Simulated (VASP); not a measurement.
# SrTl (Pm-3m) in VASP: further runs

One crystal, SrTl, is run at these levels: PBEsol; tasks: single point.

All numbers are computed with VASP 6.6.1; they aren't measurements. Logs are shortened: lines on timing, memory, paths and dates and some standing lists are left out, and cuts for length are marked.

## 1. The structure

The structure is cubic, space group Pm-3m (No. 221). Conventional cell: a = 4.050 Å, b = 4.050 Å, c = 4.050 Å, α = 90.00°, β = 90.00°, γ = 90.00°. Sr (site symmetry m-3m) has 8 Tl at 3.51 Å as nearest neighbours. Tl (site symmetry m-3m) has 8 Sr at 3.51 Å as nearest neighbours.

## 2. Single point, PBEsol

INCAR reads:

```
  PREC = Accurate
  ENCUT = 520
  EDIFF = 1E-6
  ISMEAR = -1
  SIGMA = 0.129
  LREAL = False
  LASPH = True
  NELM = 60
  ALGO = Normal
  ISIF = 2
  LWAVE = False
  LCHARG = True
  GGA = PS
  LELF = True
  LVHAR = True
  NBANDS = 18
```

KPOINTS reads:

```
Automatic mesh
0
Gamma
  5 5 5
```

POSCAR reads:

```
SrTl
1.0
    4.0501140000      0.0000000000      0.0000000000
    0.0000000000      4.0501140000      0.0000000000
    0.0000000000      0.0000000000      4.0501140000
Sr Tl
1 1
Direct
    0.0000000000      0.0000000000      0.0000000000
    0.5000000000      0.5000000000      0.5000000000
```

Potentials or basis: VASP PAW PBE potentials, release 64 (Sr_sv, Tl_d).

Command:

```console
cat potpaw_PBE.64/Sr_sv/POTCAR potpaw_PBE.64/Tl_d/POTCAR > POTCAR
mpirun -np 1 vasp_std > vasp.out
```

OUTCAR:

```text
PREC = Accurate
   ENCUT = 520
   EDIFF = 1E-6
   ISMEAR = -1
   LREAL = False
   LASPH = True
   NELM = 60
   ISIF = 2
   GGA = PS

 ion  position               nearest neighbor table
   1  0.000  0.000  0.000-   2 3.51   2 3.51   2 3.51   2 3.51   2 3.51   2 3.51   2 3.51   2 3.51

   2  0.500  0.500  0.500-   1 3.51   1 3.51   1 3.51   1 3.51   1 3.51   1 3.51   1 3.51   1 3.51

  LATTYP: Found a simple cubic cell.
 ALAT       =     4.0501140000

  Lattice vectors:

 A1 = (   4.0501140000,   0.0000000000,   0.0000000000)
 A2 = (   0.0000000000,   4.0501140000,   0.0000000000)
 A3 = (   0.0000000000,   0.0000000000,   4.0501140000)

Analysis of symmetry for initial positions (statically):
=====================================================================
 Subroutine PRICEL returns:
 Original cell was already a primitive cell.

 Routine SETGRP: Setting up the symmetry group for a
 simple cubic supercell.

 Subroutine GETGRP returns: Found 48 space group operations
 (whereof 48 operations were pure point group operations)
 out of a pool of 48 trial point group operations.

The static configuration has the point symmetry O_h .

Analysis of symmetry for dynamics (positions and initial velocities):
=====================================================================
 Subroutine PRICEL returns:
 Original cell was already a primitive cell.

 Routine SETGRP: Setting up the symmetry group for a
 simple cubic supercell.

 Subroutine GETGRP returns: Found 48 space group operations
 (whereof 48 operations were pure point group operations)
 out of a pool of 48 trial point group operations.

The dynamic configuration has the point symmetry O_h .

 Subroutine INISYM returns: Found 48 space group operations
 (whereof 48 operations are pure point group operations),
 and found     1 'primitive' translations

----------------------------------------------------------------------------------------

                                     Primitive cell

  volume of cell :      66.4357

  direct lattice vectors                    reciprocal lattice vectors
     4.050114000  0.000000000  0.000000000     0.246906630  0.000000000  0.000000000
     0.000000000  4.050114000  0.000000000     0.000000000  0.246906630  0.000000000
     0.000000000  0.000000000  4.050114000     0.000000000  0.000000000  0.246906630

  length of vectors
     4.050114000  4.050114000  4.050114000     0.246906630  0.246906630  0.246906630

  position of ions in fractional coordinates (direct lattice)
     0.000000000  0.000000000  0.000000000
     0.500000000  0.500000000  0.500000000

  ion indices of the primitive-cell ions
   primitive index   ion index
                 1           1
                 2           2

----------------------------------------------------------------------------------------

 KPOINTS: Automatic mesh

Automatic generation of k-mesh.
 Grid dimensions read from file:
 generate k-points for:    5    5    5

 Generating k-lattice:

  Cartesian coordinates                     Fractional coordinates (reciprocal lattice)
     0.049381326  0.000000000  0.000000000     0.200000000  0.000000000  0.000000000
     0.000000000  0.049381326  0.000000000     0.000000000  0.200000000  0.000000000
     0.000000000  0.000000000  0.049381326     0.000000000  0.000000000  0.200000000

  Length of vectors
     0.049381326  0.049381326  0.049381326

  Shift w.r.t. Gamma in fractional coordinates (k-lattice)
     0.000000000  0.000000000  0.000000000

 Subroutine IBZKPT returns following result:
 ===========================================

 Found     10 irreducible k-points:

 Following reciprocal coordinates:
            Coordinates               Weight
  0.000000  0.000000  0.000000      1.000000
  0.200000  0.000000  0.000000      6.000000
  0.400000  0.000000  0.000000      6.000000
  0.200000  0.200000  0.000000     12.000000
  0.400000  0.200000  0.000000     24.000000
  0.400000  0.400000  0.000000     12.000000
  0.200000  0.200000  0.200000      8.000000
  0.400000  0.200000  0.200000     24.000000
  0.400000  0.400000  0.200000     24.000000
  0.400000  0.400000  0.400000      8.000000
   k-points           NKPTS =     10   k-points in BZ     NKDIM =     10   number of bands    NBANDS=     18
   number of dos      NEDOS =    301   number of ions     NIONS =      2
   total plane-waves  NPLWV =  27000
   dimension x,y,z NGX =    30 NGY =   30 NGZ =   30
   dimension x,y,z NGXF=    60 NGYF=   60 NGZF=   60
   ions per type =               1   1
   NGX,Y,Z   is equivalent  to a cutoff of  12.31, 12.31, 12.31 a.u.
   NGXF,Y,Z  is equivalent  to a cutoff of  24.63, 24.63, 24.63 a.u.
 SYSTEM =  unknown system
   PREC   = accura    normal or accurate (medium, high low for compatibility)
   ISTART =      0    job   : 0-new  1-cont  2-samecut
   ICHARG =      2    charge: 1-file 2-atom 10-const
   ISPIN  =      1    spin polarized calculation?
   LNONCOLLINEAR =      F non collinear calculations
   LSORBIT =      F    spin-orbit coupling
   LASPH  =      T    aspherical Exc in radial PAW
   ENCUT  =  520.0 eV  38.22 Ry    6.18 a.u.   7.53  7.53  7.53*2*pi/ulx,y,z
   NELM   =     60;   NELMIN=  2; NELMDL= -5     # of ELM steps
   EDIFF  = 0.1E-05   stopping-criterion for ELM
   LREAL  =      F    real-space projection
   EDIFFG = 0.1E-04   stopping-criterion for IOM
   NSW    =      0    number of steps for IOM
   IBRION =     -1    ionic relax: 0-MD 1-quasi-New 2-CG
   NFREE  =      0    steps in history (QN), initial steepest desc. (CG)
   ISIF   =      2    stress and relaxation
   ISYM   =      2    0-nonsym 1-usesym 2-fastsym
   POTIM  = 0.5000    time-step for ionic-motion
   TEBEG  =    0.0;   TEEND  =   0.0 temperature during run
   PSTRESS=    0.0 pullay stress
   NELECT =      23.0000    total number of electrons
   NUPDOWN=      -1.0000    fix difference up-down
   EMIN   =  10.00;   EMAX   =-10.00  energy-range for DOS
   EFERMI =   0.00;   METHOD = LEGACY
   ISMEAR =    -1;   SIGMA  =   0.13  broadening in eV -4-tet -1-fermi 0-gaus
   EFERMI_NEDOS =   21; number of points for ismear=-14 and -15
   IALGO  =     38    algorithm
   IMIX   =      4    mixing-type and parameters
     AMIX     =   0.40;   BMIX     =  1.00
     AMIX_MAG =   1.60;   BMIX_MAG =  1.00
  volume/ion in A,a.u.               =      33.22       224.17
  Fermi-wavevector in a.u.,A,eV,Ry     =   1.149521  2.172279 17.978715  1.321398
  Thomas-Fermi vector in A             =   2.286190
   LORBIT       =      0    0 simple, 1 ext, 2 COOP (PROOUT), +10 PAW based schemes
   GGA     = PS    functional components
   LHFCALC =     F    Hartree Fock is set to
   AEXX    =    0.0000 exact exchange contribution
   IVDW    =     0    specifies the selected vdW correction
   LEPSILON=     F    determine dielectric tensor
   LRPA    =     F    only Hartree local field effects (RPA)
 non-spin polarized calculation
  energy-cutoff  :      520.00
  volume of cell :       66.44
 maximum number of plane-waves:      1795
 NGX is ok and might be reduce to    30
   NGX = 15   NGY = 15   NGZ = 15

 number of electron      23.0000002 magnetization

 Free energy of the ion-electron system (eV)
  ---------------------------------------------------
  ext. energy  EPLUGINS =         0.00000000
  ---------------------------------------------------
  free energy    TOTEN  =        -5.40429537 eV

  energy without entropy =       -5.31702712  energy(sigma->0) =       -5.36066124

 E-fermi :   4.3264     XC(G=0):  -9.3941

 val. band max:        4.2755003097   @ k =   0.2000   0.2000   0.2000
 cond. band min:       4.4180254941   @ k =   0.2000   0.2000   0.0000
 fundamental gap:      0.1425251843
 Fermi energy:         4.3264197192

 k-point     1 :       0.0000    0.0000    0.0000
  band No.  band energies     occupation
      1     -31.5003      2.00000
      2     -13.4710      2.00000
      3     -13.4710      2.00000
      4     -13.4710      2.00000
      5      -7.1863      2.00000
      6      -7.1863      2.00000
[... 10 lines left out ...]
     17       9.2819      0.00000
     18       9.2819      0.00000

 k-point     2 :       0.2000    0.0000    0.0000
  band No.  band energies     occupation
      1     -31.4965      2.00000
      2     -13.5497      2.00000
      3     -13.4665      2.00000
      4     -13.4665      2.00000
      5      -7.1806      2.00000
      6      -7.1333      2.00000
[... 10 lines left out ...]
     17      10.0860      0.00000
     18      10.0905      0.00000

 k-point     3 :       0.4000    0.0000    0.0000
  band No.  band energies     occupation
      1     -31.4905      2.00000
      2     -13.6730      2.00000
      3     -13.4592      2.00000
      4     -13.4592      2.00000
      5      -7.1713      2.00000
      6      -7.0912      2.00000
[... 10 lines left out ...]
     17      11.2280      0.00000
     18      11.2431      0.00000

 k-point     4 :       0.2000    0.2000    0.0000
  band No.  band energies     occupation
      1     -31.4929      2.00000
      2     -13.5488      2.00000
      3     -13.5331      2.00000
      4     -13.4605      2.00000
      5      -7.1541      2.00000
      6      -7.1037      2.00000
[... 10 lines left out ...]
     17       8.7292      0.00000
     18      10.8997      0.00000

 k-point     5 :       0.4000    0.2000    0.0000
  band No.  band energies     occupation
      1     -31.4870      2.00000
      2     -13.6581      2.00000
      3     -13.5266      2.00000
      4     -13.4509      2.00000
      5      -7.1410      2.00000
      6      -7.1232      2.00000
[... 10 lines left out ...]
     17       9.7293      0.00000
     18      11.2585      0.00000

 k-point     6 :       0.4000    0.4000    0.0000
  band No.  band energies     occupation
      1     -31.4813      2.00000
      2     -13.6364      2.00000
      3     -13.6306      2.00000
      4     -13.4375      2.00000
      5      -7.1727      2.00000
      6      -7.1173      2.00000
[... 10 lines left out ...]
     17       9.9467      0.00000
     18       9.9858      0.00000

 k-point     7 :       0.2000    0.2000    0.2000
  band No.  band energies     occupation
      1     -31.4893      2.00000
      2     -13.5420      2.00000
      3     -13.5279      2.00000
      4     -13.5279      2.00000
      5      -7.1018      2.00000
      6      -7.1018      2.00000
[... 10 lines left out ...]
     17      10.2458      0.00000
     18      10.2458      0.00000

 k-point     8 :       0.4000    0.2000    0.2000
  band No.  band energies     occupation
      1     -31.4835      2.00000
      2     -13.6462      2.00000
      3     -13.5196      2.00000
      4     -13.5185      2.00000
      5      -7.1382      2.00000
      6      -7.1051      2.00000
[... 10 lines left out ...]
     17      10.1101      0.00000
     18      11.3426      0.00000

 k-point     9 :       0.4000    0.4000    0.2000
  band No.  band energies     occupation
      1     -31.4778      2.00000
      2     -13.6285      2.00000
      3     -13.6250      2.00000
      4     -13.5068      2.00000
      5      -7.1603      2.00000
      6      -7.1198      2.00000
[... 10 lines left out ...]
     17      10.4437      0.00000
     18      10.7531      0.00000

 k-point    10 :       0.4000    0.4000    0.4000
  band No.  band energies     occupation
      1     -31.4722      2.00000
      2     -13.6160      2.00000
      3     -13.6160      2.00000
      4     -13.6155      2.00000
      5      -7.1415      2.00000
      6      -7.1233      2.00000
[... 10 lines left out ...]
     17      11.1079      0.00000
     18      11.1079      0.00000

------------------------ aborting loop because EDIFF is reached ----------------------------------------

  FORCE on cell =-STRESS in cart. coord.  units (eV):
  Direction    XX          YY          ZZ          XY          YZ          ZX
  --------------------------------------------------------------------------------------
  -------------------------------------------------------------------------------------
  Total       -0.0843447     -0.0843447     -0.0843447     -0.0000000     -0.0000000     -0.0000000
  in kB       -2.0340740     -2.0340740     -2.0340740     -0.0000000     -0.0000000     -0.0000000
  external PRESSURE =      -2.0340740 kB  Pullay stress =       0.0000000 kB

 VOLUME and BASIS-vectors are now :
 -----------------------------------------------------------------------------
  energy-cutoff  :      520.00
  volume of cell :       66.44
      direct lattice vectors                 reciprocal lattice vectors
     4.050114000  0.000000000  0.000000000     0.246906630  0.000000000  0.000000000
     0.000000000  4.050114000  0.000000000     0.000000000  0.246906630  0.000000000
     0.000000000  0.000000000  4.050114000     0.000000000  0.000000000  0.246906630

 POSITION                                       TOTAL-FORCE (eV/Angst)
 -----------------------------------------------------------------------------------
      0.00000      0.00000      0.00000         0.000000      0.000000      0.000000
      2.02506      2.02506      2.02506         0.000000      0.000000      0.000000
 -----------------------------------------------------------------------------------
    total drift:                                0.000000      0.000000      0.000000

  FREE ENERGIE OF THE ION-ELECTRON SYSTEM (eV)
  ---------------------------------------------------
  free  energy   TOTEN  =        -5.4042953685 eV

  energy  without entropy=       -5.3170271203  energy(sigma->0) =       -5.36066124
```

Wall time 5.2 s (1 thread of Intel Xeon 6975P-C (Granite Rapids), shared host); peak memory 0.16 GiB.

Results:

- Free energy: -5.4043 eV
- Pressure: -0.2 GPa
- Band gap on the k mesh: none (metal or under the smearing width)

Levels at points of the mesh, in eV from the Fermi level:
```tsv
k point	band 7	band 8	band 9	band 10	band 11	band 12	band 13	band 14	band 15	band 16
(0.00, 0.00, 0.00)	-11.40	-11.40	-11.40	-7.97	1.13	1.13	2.74	2.74	2.74	4.15
```

Caveat: the PAW data sets were made with another functional, which shifts forces and pressure a little.

(Continued in part 2 of 2.)
